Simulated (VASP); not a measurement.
# ScIn3 (Pm-3m) in VASP: further runs, part 2 of 2

VASP 6.6.1. The steps go on from the part before.

### Step 4. Single point, r2SCAN

POSCAR reads:

```
ScIn3
1.0
    4.4600000000      0.0000000000      0.0000000000
    0.0000000000      4.4600000000      0.0000000000
    0.0000000000      0.0000000000      4.4600000000
Sc In
1 3
Direct
    0.0000000000      0.0000000000      0.0000000000
    0.0000000000      0.5000000000      0.5000000000
    0.5000000000      0.0000000000      0.5000000000
    0.5000000000      0.5000000000      0.0000000000
```

INCAR.step1 reads:

```
SYSTEM = ScIn3
PREC     = Accurate       ! precision mode
ENCUT    = 520            ! plane-wave cutoff, eV
ISMEAR   = 0              ! smearing method
SIGMA    = 0.1            ! smearing width, eV
LREAL    = .False.        ! projectors in reciprocal space
LASPH    = .True.         ! aspherical terms in the spheres
NELM     = 100            ! most SCF steps
NBANDS   = 33             ! bands
GGA      = PE             ! functional
ALGO     = Normal         ! electronic algorithm
EDIFF    = 1E-4           ! SCF threshold, eV
LWAVE    = .True.         ! write WAVECAR
LCHARG   = .False.        ! write CHGCAR
```

INCAR.step2 reads:

```
SYSTEM = ScIn3
PREC     = Accurate       ! precision mode
ENCUT    = 520            ! plane-wave cutoff, eV
EDIFF    = 1E-6           ! SCF threshold, eV
ISMEAR   = 0              ! smearing method
SIGMA    = 0.1            ! smearing width, eV
LREAL    = .False.        ! projectors in reciprocal space
LASPH    = .True.         ! aspherical terms in the spheres
NELM     = 100            ! most SCF steps
ALGO     = Normal         ! electronic algorithm
ISIF     = 2              ! what is computed and relaxed
LWAVE    = .False.        ! write WAVECAR
LCHARG   = .False.        ! write CHGCAR
METAGGA  = R2SCAN         ! meta-GGA
LMIXTAU  = .True.       
NBANDS   = 33             ! bands
ISTART   = 1
```

KPOINTS reads:

```
regular mesh
0
Gamma
  10 10 10
  0 0 0
```

Potentials or basis: VASP PAW PBE potentials, release 64 (Sc_sv, In_d).

The run is started by

```
$ cat potpaw_PBE.64/Sc_sv/POTCAR potpaw_PBE.64/In_d/POTCAR > POTCAR
$ cp INCAR.step1 INCAR
$ mpirun -np 1 vasp_std > vasp.out
$ cp INCAR.step2 INCAR
$ mpirun -np 1 vasp_std > vasp.out
```

OUTCAR:

```text
SYSTEM = ScIn3
   PREC = Accurate
   ENCUT = 520
   EDIFF = 1E-6
   ISMEAR = 0
   LREAL = .False.
   LASPH = .True.
   NELM = 100
   ISIF = 2
   METAGGA = R2SCAN
   ISTART = 1

 ion  position               nearest neighbor table
   1  0.000  0.000  0.000-   2 3.15   3 3.15   4 3.15   2 3.15   3 3.15   2 3.15   4 3.15   2 3.15
                             3 3.15   4 3.15   3 3.15   4 3.15
   2  0.000  0.500  0.500-   1 3.15   3 3.15   4 3.15   1 3.15   4 3.15   1 3.15   3 3.15   1 3.15
[... 1070 lines left out ...]
  Direction    XX          YY          ZZ          XY          YZ          ZX
  --------------------------------------------------------------------------------------
  -------------------------------------------------------------------------------------
  Total        0.9144803      0.9144803      0.9144803      0.0000000      0.0000000     -0.0000000
  in kB       16.5150683     16.5150683     16.5150683      0.0000000      0.0000000     -0.0000000
  external PRESSURE =      16.5150683 kB  Pullay stress =       0.0000000 kB

 VOLUME and BASIS-vectors are now :
 -----------------------------------------------------------------------------
  energy-cutoff  :      520.00
  volume of cell :       88.72
      direct lattice vectors                 reciprocal lattice vectors
     4.460000000  0.000000000  0.000000000     0.224215247  0.000000000  0.000000000
     0.000000000  4.460000000  0.000000000     0.000000000  0.224215247  0.000000000
     0.000000000  0.000000000  4.460000000     0.000000000  0.000000000  0.224215247

 POSITION                                       TOTAL-FORCE (eV/Angst)
 -----------------------------------------------------------------------------------
      0.00000      0.00000      0.00000         0.000000      0.000000      0.000000
      0.00000      2.23000      2.23000         0.000000      0.000000      0.000000
      2.23000      0.00000      2.23000         0.000000      0.000000      0.000000
      2.23000      2.23000      0.00000         0.000000      0.000000      0.000000
 -----------------------------------------------------------------------------------
    total drift:                                0.000000      0.000000      0.000000

  FREE ENERGIE OF THE ION-ELECTRON SYSTEM (eV)
  ---------------------------------------------------
  free  energy   TOTEN  =       -80.6862895086 eV

  energy  without entropy=      -80.6775844611  energy(sigma->0) =      -80.68193698
```

OSZICAR.step1:

```text
N       E                     dE             d eps       ncg     rms          rms(c)
DAV:   1     0.525088003518E+03    0.52509E+03   -0.23309E+04  3696   0.209E+03
DAV:   2     0.379072471784E+02   -0.48718E+03   -0.47928E+03  3696   0.541E+02
DAV:   3    -0.140943842218E+02   -0.52002E+02   -0.51223E+02  4530   0.204E+02
DAV:   4    -0.161501649976E+02   -0.20558E+01   -0.20455E+01  4766   0.456E+01
DAV:   5    -0.162735422845E+02   -0.12338E+00   -0.12336E+00  6183   0.109E+01    0.892E+00
DAV:   6    -0.151993746085E+02    0.10742E+01   -0.38623E+00  4865   0.150E+01    0.336E+00
DAV:   7    -0.151348586444E+02    0.64516E-01   -0.35832E-01  5113   0.563E+00    0.202E+00
DAV:   8    -0.151102404256E+02    0.24618E-01   -0.10753E-01  4866   0.296E+00    0.520E-01
DAV:   9    -0.151092138171E+02    0.10266E-02   -0.28108E-02  4880   0.180E+00    0.223E-01
DAV:  10    -0.151086183566E+02    0.59546E-03   -0.74987E-03  5475   0.748E-01    0.128E-01
DAV:  11    -0.151084858273E+02    0.13253E-03   -0.11876E-03  4247   0.274E-01    0.323E-02
DAV:  12    -0.151084714546E+02    0.14373E-04   -0.77712E-05  2492   0.944E-02
   1 F= -.15108471E+02 E0= -.15103544E+02  d E =-.985485E-02
```

It took 12 min on 1 thread of Intel Xeon 8259CL, shared host; peak memory 0.31 GiB.

What came out:

| Property | Result |
| --- | --- |
| Free energy | -80.6863 eV |
| Pressure | 1.7 GPa |
| Band gap on the k mesh | zero (bands 25 and 26 overlap by 3.73 eV) |

Levels at points of the mesh, in eV from the Fermi level:
```
           k point  band 23  band 24  band 25  band 26  band 27  band 28
(0.00, 0.00, 0.00)    -2.27    -2.27    -2.27     1.43     1.43     1.43
(0.50, 0.00, 0.00)    -1.64    -1.02    -0.91     1.14     1.14     1.41
(0.50, 0.50, 0.00)    -4.44    -0.46    -0.46     1.24     1.74     1.80
(0.50, 0.50, 0.50)    -4.44    -3.39    -3.39    -3.39     1.52     2.05
```

Caveat: the PAW data sets were made with another functional, which shifts forces and pressure a little; spin-orbit coupling is left out, which moves the levels of the heavy elements.

### Step 5. The runs side by side

```csv
k mesh,gap on the mesh (eV),pressure (GPa)
8 × 8 × 8,none,1.7
"8 × 8 × 8, shifted",none,1.6
10 × 10 × 10,none,1.7
```

Alike in all rows: task single point; level r2SCAN; potentials or basis VASP PAW PBE potentials, release 64 (Sc_sv, In_d); no spin polarisation; cell as given; cutoff (eV) 520; smearing gaussian 0.1 eV.

Caveats: the PAW data sets were made with another functional, which shifts forces and pressure a little; spin-orbit coupling is left out, which moves the levels of the heavy elements.

Absolute energies hang on the potentials; compare differences alone.
